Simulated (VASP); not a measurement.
# TePd (P6_3/mmc) in VASP: further runs, part 2 of 3

VASP 6.6.1. Earlier steps stand in the parts before.

## (3) Electric field gradients, PBE

INCAR

```
SYSTEM = TePd
PREC = Accurate
ENCUT = 520
EDIFF = 1E-8
ISMEAR = -1
SIGMA = 0.03
LREAL = .False.
LASPH = .True.
NELM = 100
ALGO = Fast
ISIF = 2
LWAVE = .False.
LCHARG = .False.
GGA = PE
LEFG = .True.
NBANDS = 24
```

KPOINTS

```
Automatic mesh
0
Gamma
  11 11 7
  0 0 0
```

POSCAR

```
TePd
1.0
    4.1520982337      0.0000000000      0.0000000000
   -2.0760491169      3.5958225494      0.0000000000
    0.0000000000      0.0000000000      5.6719000000
Te Pd
2 2
Direct
    0.3333333333      0.6666666667      0.2500000000
    0.6666666667      0.3333333333      0.7500000000
    0.0000000000      0.0000000000      0.0000000000
    0.0000000000      0.0000000000      0.5000000000
```

Potentials or basis: VASP PAW PBE potentials, release 64 (Te, Pd).

Command:

```console
> cat potpaw_PBE.64/Te/POTCAR potpaw_PBE.64/Pd/POTCAR > POTCAR
> mpirun -np 1 vasp_std > vasp.out
```

OUTCAR:

```text
SYSTEM = TePd
   PREC = Accurate
   ENCUT = 520
   EDIFF = 1E-8
   ISMEAR = -1
   LREAL = .False.
   LASPH = .True.
   NELM = 100
   ISIF = 2
   GGA = PE

 ion  position               nearest neighbor table
   1  0.333  0.667  0.250-   3 2.79   4 2.79   3 2.79   4 2.79   3 2.79   4 2.79
   2  0.667  0.333  0.750-   3 2.79   4 2.79   3 2.79   4 2.79   3 2.79   4 2.79
   3  0.000  0.000  0.000-   1 2.79   2 2.79   2 2.79   1 2.79   2 2.79   1 2.79   4 2.84   4 2.84

   4  0.000  0.000  0.500-   1 2.79   2 2.79   2 2.79   1 2.79   2 2.79   1 2.79   3 2.84   3 2.84

  LATTYP: Found a hexagonal cell.
 ALAT       =     4.1520982337
 C/A-ratio  =     1.3660322277

  Lattice vectors:

 A1 = (   4.1520982337,   0.0000000000,   0.0000000000)
 A2 = (  -2.0760491169,   3.5958225494,   0.0000000000)
 A3 = (   0.0000000000,   0.0000000000,   5.6719000000)

Analysis of symmetry for initial positions (statically):
=====================================================================
 Subroutine PRICEL returns:
 Original cell was already a primitive cell.

 Routine SETGRP: Setting up the symmetry group for a
 hexagonal supercell.

 Subroutine GETGRP returns: Found 24 space group operations
 (whereof 12 operations were pure point group operations)
 out of a pool of 24 trial point group operations.

The static configuration has the point symmetry D_3d.
 The point group associated with its full space group is D_6h.

Analysis of symmetry for dynamics (positions and initial velocities):
=====================================================================
 Subroutine PRICEL returns:
 Original cell was already a primitive cell.

[... 820 lines left out ...]

  FORCE on cell =-STRESS in cart. coord.  units (eV):
  Direction    XX          YY          ZZ          XY          YZ          ZX
  --------------------------------------------------------------------------------------
  -------------------------------------------------------------------------------------
  Total        2.4328776      2.4328776      2.1333937     -0.0000000     -0.0000000      0.0000000
  in kB       46.0295155     46.0295155     40.3633458     -0.0000000     -0.0000000      0.0000000
  external PRESSURE =      44.1407923 kB  Pullay stress =       0.0000000 kB

 VOLUME and BASIS-vectors are now :
 -----------------------------------------------------------------------------
  energy-cutoff  :      520.00
  volume of cell :       84.68
      direct lattice vectors                 reciprocal lattice vectors
     4.152098234  0.000000000  0.000000000     0.240842086  0.139050243  0.000000000
    -2.076049117  3.595822549  0.000000000     0.000000000  0.278100486  0.000000000
     0.000000000  0.000000000  5.671900000     0.000000000  0.000000000  0.176307763

 POSITION                                       TOTAL-FORCE (eV/Angst)
 -----------------------------------------------------------------------------------
     -0.00000      2.39722      1.41797        -0.000000      0.000000      0.000000
      2.07605      1.19861      4.25392         0.000000     -0.000000      0.000000
      0.00000      0.00000      0.00000        -0.000000     -0.000000      0.000000
      0.00000      0.00000      2.83595        -0.000000     -0.000000      0.000000
 -----------------------------------------------------------------------------------
    total drift:                               -0.000000      0.000000      0.000000

  FREE ENERGIE OF THE ION-ELECTRON SYSTEM (eV)
  ---------------------------------------------------
  free  energy   TOTEN  =       -18.0997898894 eV

  energy  without entropy=      -18.0930273693  energy(sigma->0) =      -18.09640863

 Electric field gradients (V/A^2)
---------------------------------------------------------------------
 ion       V_xx      V_yy      V_zz      V_xy      V_xz      V_yz
---------------------------------------------------------------------
   1     -12.399   -12.399    24.798    -0.000    -0.000     0.000
   2     -12.399   -12.399    24.798    -0.000     0.000    -0.000
   3      14.142    14.143   -28.285     0.001     0.000    -0.000
   4      14.142    14.143   -28.285     0.001    -0.000     0.000
---------------------------------------------------------------------

 Electric field gradients after diagonalization (V/A^2)
 (convention: |V_zz| > |V_xx| > |V_yy|)
----------------------------------------------------------------------
 ion       V_xx      V_yy      V_zz     asymmetry (V_yy - V_xx)/ V_zz
----------------------------------------------------------------------
   1     -12.399   -12.399    24.798       0.000
   2     -12.399   -12.399    24.798       0.000
   3      14.144    14.141   -28.285       0.000
   4      14.144    14.141   -28.285       0.000
----------------------------------------------------------------------

           NMR quadrupolar parameters

 Cq : quadrupolar parameter    Cq=e*Q*V_zz/h
 eta: asymmetry parameters     (V_yy - V_xx)/ V_zz
 Q  : nuclear electric quadrupole moment in mb (millibarn)
----------------------------------------------------------------------
 ion       Cq(MHz)       eta       Q (mb)
----------------------------------------------------------------------
   1       0.060       0.000       1.000
   2       0.060       0.000       1.000
   3      -0.068       0.000       1.000
   4      -0.068       0.000       1.000
----------------------------------------------------------------------
```

OSZICAR:

```text
N       E                     dE             d eps       ncg     rms          rms(c)
DAV:   1     0.171247293390E+03    0.17125E+03   -0.13925E+04  3072   0.118E+03
DAV:   2    -0.116887234992E+02   -0.18294E+03   -0.17024E+03  3624   0.244E+02
[... 11 lines left out ...]
RMM:  14    -0.180997896569E+02   -0.81698E-07   -0.21895E-06  3622   0.749E-03    0.180E-03
RMM:  15    -0.180997897217E+02   -0.64805E-07   -0.36758E-07  3547   0.354E-03    0.138E-03
RMM:  16    -0.180997898199E+02   -0.98138E-07   -0.16550E-07  3683   0.194E-03    0.932E-04
RMM:  17    -0.180997897894E+02    0.30454E-07   -0.12866E-08  2287   0.561E-04    0.110E-03
RMM:  18    -0.180997898927E+02   -0.10329E-06   -0.42036E-09  2029   0.393E-04    0.595E-04
RMM:  19    -0.180997898894E+02    0.32651E-08   -0.10725E-09  1507   0.192E-04
   1 F= -.18099790E+02 E0= -.18096409E+02  d E =-.676252E-02
```

stdout:

```text
POSCAR found type information on POSCAR TePd
 POSCAR found :  2 types and       4 ions
 scaLAPACK will be used
 LDA part: xc-table for (Slater+PW92), standard interpolation
 POSCAR, INCAR and KPOINTS ok, starting setup
 FFT: planning ... GRIDC
 FFT: planning ... GRID_SOFT
 FFT: planning ... GRID
 WAVECAR not read
 entering main loop
ion   1

ion   2

ion   3

ion   4
```

Run time: 59 s. Hardware: 1 thread of Intel Xeon 6975P-C (Granite Rapids), shared host; peak memory 0.28 GiB.

Results:

```
Free energy            : -18.0998 eV
Pressure               : 4.4 GPa
Band gap on the k mesh : none (metal or under the smearing width)
```

Levels at points of the mesh, in eV from the Fermi level:
| k point | band 14 | band 15 | band 16 | band 17 | band 18 | band 19 |
| --- | --- | --- | --- | --- | --- | --- |
| (0.00, 0.00, 0.00) | -1.14 | -0.33 | 0.43 | 1.73 | 1.73 | 2.32 |

Electric field gradients, principal values (V/Å²):
| atom | Vxx | Vyy | Vzz |
| --- | --- | --- | --- |
| 1 Te | -12.399 | -12.399 | 24.798 |
| 2 Te | -12.399 | -12.399 | 24.798 |
| 3 Pd | 14.141 | 14.144 | -28.285 |
| 4 Pd | 14.141 | 14.144 | -28.285 |

## (4) Electric field gradients, PBE

INCAR

```
  ALGO = Fast
  EDIFF = 1E-8
  ENCUT = 520
  GGA = PE
  ISIF = 2
  ISMEAR = -1
  LASPH = T
  LCHARG = F
  LEFG = T
  LREAL = F
  LWAVE = F
  NBANDS = 24
  NELM = 100
  PREC = Accurate
  SIGMA = 0.03
```

KPOINTS

```
k-points
0
Gamma
  11 11 7
```

POSCAR is that of step 3.

Potentials or basis: VASP PAW PBE potentials, release 64 (Te, Pd).

Command:

```console
> cat potpaw_PBE.64/Te/POTCAR potpaw_PBE.64/Pd/POTCAR > POTCAR
> mpirun -np 1 vasp_std > vasp.out
```

OUTCAR:

```text
EDIFF = 1E-8
   ENCUT = 520
   GGA = PE
   ISIF = 2
   ISMEAR = -1
   LASPH = T
   LREAL = F
   NELM = 100
   PREC = Accurate

 ion  position               nearest neighbor table
   1  0.333  0.667  0.250-   3 2.79   4 2.79   3 2.79   4 2.79   3 2.79   4 2.79
   2  0.667  0.333  0.750-   3 2.79   4 2.79   3 2.79   4 2.79   3 2.79   4 2.79
   3  0.000  0.000  0.000-   1 2.79   2 2.79   2 2.79   1 2.79   2 2.79   1 2.79   4 2.84   4 2.84

   4  0.000  0.000  0.500-   1 2.79   2 2.79   2 2.79   1 2.79   2 2.79   1 2.79   3 2.84   3 2.84

  LATTYP: Found a hexagonal cell.
 ALAT       =     4.1520982337
 C/A-ratio  =     1.3660322277

  Lattice vectors:

 A1 = (   4.1520982337,   0.0000000000,   0.0000000000)
 A2 = (  -2.0760491169,   3.5958225494,   0.0000000000)
 A3 = (   0.0000000000,   0.0000000000,   5.6719000000)

Analysis of symmetry for initial positions (statically):
=====================================================================
 Subroutine PRICEL returns:
 Original cell was already a primitive cell.

 Routine SETGRP: Setting up the symmetry group for a
 hexagonal supercell.

 Subroutine GETGRP returns: Found 24 space group operations
 (whereof 12 operations were pure point group operations)
 out of a pool of 24 trial point group operations.

The static configuration has the point symmetry D_3d.
 The point group associated with its full space group is D_6h.

Analysis of symmetry for dynamics (positions and initial velocities):
=====================================================================
 Subroutine PRICEL returns:
 Original cell was already a primitive cell.

 Routine SETGRP: Setting up the symmetry group for a
 hexagonal supercell.

 Subroutine GETGRP returns: Found 24 space group operations
 (whereof 12 operations were pure point group operations)
 out of a pool of 24 trial point group operations.

The dynamic configuration has the point symmetry D_3d.
 The point group associated with its full space group is D_6h.

 Subroutine INISYM returns: Found 24 space group operations
 (whereof 12 operations are pure point group operations),
 and found     1 'primitive' translations

----------------------------------------------------------------------------------------

                                     Primitive cell

  volume of cell :      84.6826

  direct lattice vectors                    reciprocal lattice vectors
     4.152098234  0.000000000  0.000000000     0.240842086  0.139050243  0.000000000
    -2.076049117  3.595822549  0.000000000     0.000000000  0.278100486  0.000000000
     0.000000000  0.000000000  5.671900000     0.000000000  0.000000000  0.176307763

  length of vectors
     4.152098234  4.152098234  5.671900000     0.278100486  0.278100486  0.176307763

  position of ions in fractional coordinates (direct lattice)
     0.333333333  0.666666667  0.250000000
     0.666666667  0.333333333  0.750000000
     0.000000000  0.000000000  0.000000000
     0.000000000  0.000000000  0.500000000

  ion indices of the primitive-cell ions
   primitive index   ion index
                 1           1
                 2           2
                 3           3
                 4           4
[... 90 lines left out ...]
   IMIX   =      4    mixing-type and parameters
     AMIX     =   0.40;   BMIX     =  1.00
     AMIX_MAG =   1.60;   BMIX_MAG =  1.00
  volume/ion in A,a.u.               =      21.17       142.87
  Fermi-wavevector in a.u.,A,eV,Ry     =   1.183568  2.236620 19.059504  1.400834
  Thomas-Fermi vector in A             =   2.319800
   LORBIT       =      0    0 simple, 1 ext, 2 COOP (PROOUT), +10 PAW based schemes
   GGA     = PE    functional components
   LHFCALC =     F    Hartree Fock is set to
   AEXX    =    0.0000 exact exchange contribution
   IVDW    =     0    specifies the selected vdW correction
   LEPSILON=     F    determine dielectric tensor
   LRPA    =     F    only Hartree local field effects (RPA)
 non-spin polarized calculation
 RMM-DIIS sequential band-by-band and
  energy-cutoff  :      520.00
  volume of cell :       84.68
 maximum number of plane-waves:      2307
 NGX is ok and might be reduce to    32
   NGX = 15   NGY = 15   NGZ = 21

 number of electron      31.9999995 magnetization

 Free energy of the ion-electron system (eV)
  ---------------------------------------------------
  ext. energy  EPLUGINS =         0.00000000
  ---------------------------------------------------
  free energy    TOTEN  =       -18.09978989 eV

  energy without entropy =      -18.09302737  energy(sigma->0) =      -18.09640863

 E-fermi :   9.2744     XC(G=0): -11.1273

 val. band max:        9.2703265042   @ k =   0.2727   0.1818   0.1429
 cond. band min:       9.2895971569   @ k =   0.1818   0.0000   0.4286
 fundamental gap:      0.0192706527
 Fermi energy:         9.2743598927

 k-point     1 :       0.0000    0.0000    0.0000
  band No.  band energies     occupation
      1      -4.2582      2.00000
      2      -1.8829      2.00000
      3       2.6973      2.00000
      4       3.7833      2.00000
      5       3.7833      2.00000
      6       4.7420      2.00000
[... 637 lines left out ...]
     23      16.1895      0.00000
     24      16.5422      0.00000

 [... further k-points ...]

------------------------ aborting loop because EDIFF is reached ----------------------------------------

  FORCE on cell =-STRESS in cart. coord.  units (eV):
  Direction    XX          YY          ZZ          XY          YZ          ZX
  --------------------------------------------------------------------------------------
  -------------------------------------------------------------------------------------
  Total        2.4328776      2.4328776      2.1333937     -0.0000000     -0.0000000      0.0000000
  in kB       46.0295155     46.0295155     40.3633458     -0.0000000     -0.0000000      0.0000000
  external PRESSURE =      44.1407923 kB  Pullay stress =       0.0000000 kB

 VOLUME and BASIS-vectors are now :
 -----------------------------------------------------------------------------
  energy-cutoff  :      520.00
  volume of cell :       84.68
      direct lattice vectors                 reciprocal lattice vectors
     4.152098234  0.000000000  0.000000000     0.240842086  0.139050243  0.000000000
    -2.076049117  3.595822549  0.000000000     0.000000000  0.278100486  0.000000000
     0.000000000  0.000000000  5.671900000     0.000000000  0.000000000  0.176307763

 POSITION                                       TOTAL-FORCE (eV/Angst)
 -----------------------------------------------------------------------------------
     -0.00000      2.39722      1.41797        -0.000000      0.000000      0.000000
      2.07605      1.19861      4.25392         0.000000     -0.000000      0.000000
      0.00000      0.00000      0.00000        -0.000000     -0.000000      0.000000
      0.00000      0.00000      2.83595        -0.000000     -0.000000      0.000000
 -----------------------------------------------------------------------------------
    total drift:                               -0.000000      0.000000      0.000000

  FREE ENERGIE OF THE ION-ELECTRON SYSTEM (eV)
  ---------------------------------------------------
  free  energy   TOTEN  =       -18.0997898894 eV

  energy  without entropy=      -18.0930273693  energy(sigma->0) =      -18.09640863

 Electric field gradients (V/A^2)
---------------------------------------------------------------------
 ion       V_xx      V_yy      V_zz      V_xy      V_xz      V_yz
---------------------------------------------------------------------
   1     -12.399   -12.399    24.798    -0.000    -0.000     0.000
   2     -12.399   -12.399    24.798    -0.000     0.000    -0.000
   3      14.142    14.143   -28.285     0.001     0.000    -0.000
   4      14.142    14.143   -28.285     0.001    -0.000     0.000
---------------------------------------------------------------------

 Electric field gradients after diagonalization (V/A^2)
 (convention: |V_zz| > |V_xx| > |V_yy|)
----------------------------------------------------------------------
 ion       V_xx      V_yy      V_zz     asymmetry (V_yy - V_xx)/ V_zz
----------------------------------------------------------------------
   1     -12.399   -12.399    24.798       0.000
   2     -12.399   -12.399    24.798       0.000
   3      14.144    14.141   -28.285       0.000
   4      14.144    14.141   -28.285       0.000
----------------------------------------------------------------------

           NMR quadrupolar parameters

 Cq : quadrupolar parameter    Cq=e*Q*V_zz/h
 eta: asymmetry parameters     (V_yy - V_xx)/ V_zz
 Q  : nuclear electric quadrupole moment in mb (millibarn)
----------------------------------------------------------------------
 ion       Cq(MHz)       eta       Q (mb)
----------------------------------------------------------------------
   1       0.060       0.000       1.000
   2       0.060       0.000       1.000
   3      -0.068       0.000       1.000
   4      -0.068       0.000       1.000
----------------------------------------------------------------------
```

OSZICAR:

```text
N       E                     dE             d eps       ncg     rms          rms(c)
DAV:   1     0.171247293390E+03    0.17125E+03   -0.13925E+04  3072   0.118E+03
DAV:   2    -0.116887234992E+02   -0.18294E+03   -0.17024E+03  3624   0.244E+02
[... 11 lines left out ...]
RMM:  14    -0.180997896569E+02   -0.81698E-07   -0.21895E-06  3622   0.749E-03    0.180E-03
RMM:  15    -0.180997897217E+02   -0.64805E-07   -0.36758E-07  3547   0.354E-03    0.138E-03
RMM:  16    -0.180997898199E+02   -0.98138E-07   -0.16550E-07  3683   0.194E-03    0.932E-04
RMM:  17    -0.180997897894E+02    0.30454E-07   -0.12866E-08  2287   0.561E-04    0.110E-03
RMM:  18    -0.180997898927E+02   -0.10329E-06   -0.42036E-09  2029   0.393E-04    0.595E-04
RMM:  19    -0.180997898894E+02    0.32651E-08   -0.10725E-09  1507   0.192E-04
   1 F= -.18099790E+02 E0= -.18096409E+02  d E =-.676252E-02
```

Wall time 60 s (1 thread of Intel Xeon 6975P-C (Granite Rapids), shared host); peak memory 0.28 GiB.

Results:

* Free energy: -18.0998 eV
* Pressure: 4.4 GPa
* Band gap on the k mesh: none (metal or under the smearing width)

Electric field gradients, principal values (V/Å²):
| atom | Vxx | Vyy | Vzz |
| --- | --- | --- | --- |
| 1 Te | -12.399 | -12.399 | 24.798 |
| 2 Te | -12.399 | -12.399 | 24.798 |
| 3 Pd | 14.141 | 14.144 | -28.285 |
| 4 Pd | 14.141 | 14.144 | -28.285 |

The run has no spin-orbit coupling, so splittings on Te are missing.

(Part 2 of 3 ends here.)
